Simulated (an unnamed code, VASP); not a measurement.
# Ta6S (C2/c) in two plane-wave programs, part 3 of 3

One calculation is typed for both programs; each brings its own data sets. How far apart do they land? Of the first pair: The structure shown is the start of the unnamed-code relaxation below; VASP solves that cell, so the two are compared at the walk's first step.

VASP 6.6.1 and the unnamed code.

So far. Step 3 (VASP: single point, PBEsol, start cell, pair 1): The run ends at a pressure of -4.45 GPa, with forces up to 0.079 eV/Å.

### Step 6. VASP: single point, PBEsol, relaxed cell, pair 2

Level of this step: PBEsol; plane waves and PAW (Ta_pv, S) (VASP).

The same cell, functional, mesh and smearing now go to VASP, with its own data sets.

The input, INCAR:

```
SYSTEM = Ta6S
PREC = Accurate
ENCUT = 500
EDIFF = 1E-06
NELM = 120
ISMEAR = -1
SIGMA = 0.05
LREAL = .FALSE.
ALGO = Normal
GGA = PS
NBANDS = 168
LASPH = .TRUE.
LORBIT = 11
LWAVE = .FALSE.
LCHARG = .FALSE.
ISIF = 2
GGA_COMPAT = .FALSE.
KPAR = 4
```

The input, POSCAR:

```
Ta6S
1.0
    7.0482995749     -2.6205591815     -0.0074035064
    7.0482995749      2.6205591815     -0.0074035064
   -6.9389174616      0.0000000000     13.0098114498
Ta S
24 4
Direct
    0.6819574013      0.9967949396      0.9547745341
    0.0032050604      0.3180425987      0.5452254659
    0.3180425987      0.0032050604      0.0452254659
    0.9967949396      0.6819574013      0.4547745341
    0.2743171181      0.6005009319      0.9060968040
    0.3994990681      0.7256828819      0.5939031960
    0.7256828819      0.3994990681      0.0939031960
    0.6005009319      0.2743171181      0.4060968040
    0.8887235120      0.1820303684      0.6737143959
    0.8179696316      0.1112764880      0.8262856041
    0.1112764880      0.8179696316      0.3262856041
    0.1820303684      0.8887235120      0.1737143959
    0.0632694716      0.3583782803      0.8968865115
    0.6416217197      0.9367305284      0.6031134885
    0.9367305284      0.6416217197      0.1031134885
    0.3583782803      0.0632694716      0.3968865115
    0.4258286710      0.7854498030      0.8175167417
    0.2145501970      0.5741713290      0.6824832583
    0.5741713290      0.2145501970      0.1824832583
    0.7854498030      0.4258286710      0.3175167417
    0.6546040610      0.8408609765      0.2516569375
    0.1591390235      0.3453959390      0.2483430625
    0.3453959390      0.1591390235      0.7483430625
    0.8408609765      0.6546040610      0.7516569375
    0.3051909326      0.4763125705      0.0430219444
    0.5236874295      0.6948090674      0.4569780556
    0.6948090674      0.5236874295      0.9569780556
    0.4763125705      0.3051909326      0.5430219444
```

The input, KPOINTS:

```
Automatic mesh
0
Gamma
8 8 3
0 0 0
```

PAW data sets: Ta_pv and S (PBE family, release 64).

Run with:

```console
$ mpirun -np 4 vasp_std
```

Output:

```text
[banner, memory and clock lines left out]
running    4 mpi-ranks, on    1 nodes
[...]
[... a notice as in an earlier step ...]

 [... a notice as in an earlier step ...]

 LDA part: xc-table for (Slater+PW92), standard interpolation
 POSCAR, INCAR and KPOINTS ok, starting setup
[...]
entering main loop
       N       E                     dE             d eps       ncg     rms          rms(c)
DAV:   1     0.315069816052E+04    0.31507E+04   -0.15315E+05 19480   0.174E+03
DAV:   2    -0.106467964465E+03   -0.32572E+04   -0.31665E+04 19880   0.532E+02
DAV:   3    -0.334131326203E+03   -0.22766E+03   -0.21596E+03 24088   0.116E+02
DAV:   4    -0.344609500116E+03   -0.10478E+02   -0.10104E+02 22784   0.207E+01
[...]
DAV:  15    -0.327497477514E+03    0.11512E-04   -0.15304E-04 24096   0.565E-02    0.225E-02
DAV:  16    -0.327497477515E+03   -0.20373E-09   -0.35303E-05 22328   0.235E-02    0.111E-02
DAV:  17    -0.327497476887E+03    0.62763E-06   -0.63444E-06 18408   0.107E-02
   1 F= -.32749748E+03 E0= -.32742564E+03  d E =-.143678E+00
```

Hardware: 4 MPI ranks of Intel Xeon 6975P-C (Granite Rapids), shared host.

Parts of OUTCAR (step 6):

```text
  Total        0.7360170      0.6953073      0.7005388      0.0000000      0.0000000     -0.0440221
  in kB        2.4550620      2.3192705      2.3367209      0.0000000      0.0000000     -0.1468403
  external PRESSURE =       2.3703511 kB  Pullay stress =       0.0000000 kB

 POSITION                                       TOTAL-FORCE (eV/Angst)
 -----------------------------------------------------------------------------------
      5.20725      0.82505     12.40901        -0.006427     -0.013618     -0.006000
     -1.51902      0.82505      7.09090         0.006427     -0.013618      0.006000
      1.95043     -0.82505      0.58600         0.006427      0.013618      0.006000
      8.67671     -0.82505      5.90410        -0.006427      0.013618     -0.006000
     -0.12135      0.85478     11.78167        -0.001381      0.018384     -0.025042
      3.80957      0.85478      7.71824         0.001381      0.018384      0.025042
      7.27903     -0.85478      1.21333         0.001381     -0.018384      0.025042
      3.34811     -0.85478      5.27677        -0.001381     -0.018384     -0.025042
      2.87215     -1.85193      8.75697         0.010129     -0.019748      0.021475
      0.81608     -1.85193     10.74294        -0.010129     -0.019748     -0.021475
      4.28554      1.85193      4.23803        -0.010129      0.019748     -0.021475
      6.34160      1.85193      2.25206         0.010129      0.019748      0.021475
     -3.25152      0.77335     11.66520         0.003324     -0.017424     -0.024980
      6.93974      0.77335      7.83471        -0.003324     -0.017424      0.024980
[...]
-----------------------------------------------------------------------------------
    total drift:                               -0.000000      0.000000      0.000000

  FREE ENERGIE OF THE ION-ELECTRON SYSTEM (eV)
  ---------------------------------------------------
  free  energy   TOTEN  =      -327.4974768869 eV

  energy  without entropy=     -327.3537993166  energy(sigma->0) =     -327.42563810

[... 2 further parts left out ...]
[key lines of the parts left out:]
E-fermi :   6.4028
```

The run ends at a pressure of 0.24 GPa, with forces up to 0.032 eV/Å.

### Step 7. Side by side

What differs besides the data sets and the points named for the pairs above, as far as they apply: the data sets hold 336 valence electrons in the unnamed code (on its default PAW (the set named soft_2) files) and 288 in VASP; the cutoff is 420 eV in the unnamed code and 500 eV in VASP; the unnamed code's pressure holds a Pulay correction, VASP's none. Total energies have different zeros and are not compared.

The two programs side by side:

```tsv
quantity	unnamed code	VASP	difference
pressure (GPa)	0.00	0.24	-0.24
```

The largest component of a force difference here is 25 meV/Å.

### Step 8. Summary of results

```yaml
r_m_s_force_difference_single_point_pbesol_start_cell_pair_1: 13 meV/Å
r_m_s_force_difference_single_point_pbesol_relaxed_cell_pair_2: 13 meV/Å
```

**Reading.** The r.m.s. force difference is 13 meV/Å (single point, PBEsol, relaxed cell, pair 2), beyond the 12 meV/Å picked in this series as the mark of a large difference. The data sets hold unlike numbers of valence electrons (336 in the unnamed code and 288 in VASP), so part of the differences may come from the potentials. What causes the difference of the single point, PBEsol, start cell, pair 1 pair stays open here. What causes the difference of the single point, PBEsol, relaxed cell, pair 2 pair stays open here. How closely two codes agree says nothing of how well the functional describes the real material.

[Lines on the potential files, build, host, timing and source positions are cut from VASP's logs without a mark.]

[Logs are printed without paths, hosts, clocks, repeated set-up lines and the standing remarks that a program may print on its own settings, such as how far it seeks lower states.]

[Hosts, paths, dates, database ids (printed as entryN), source tags and the programs' standing remarks are cut or masked in the printed files.]

[VASP runs that did not converge can be left out without a line of their own.]
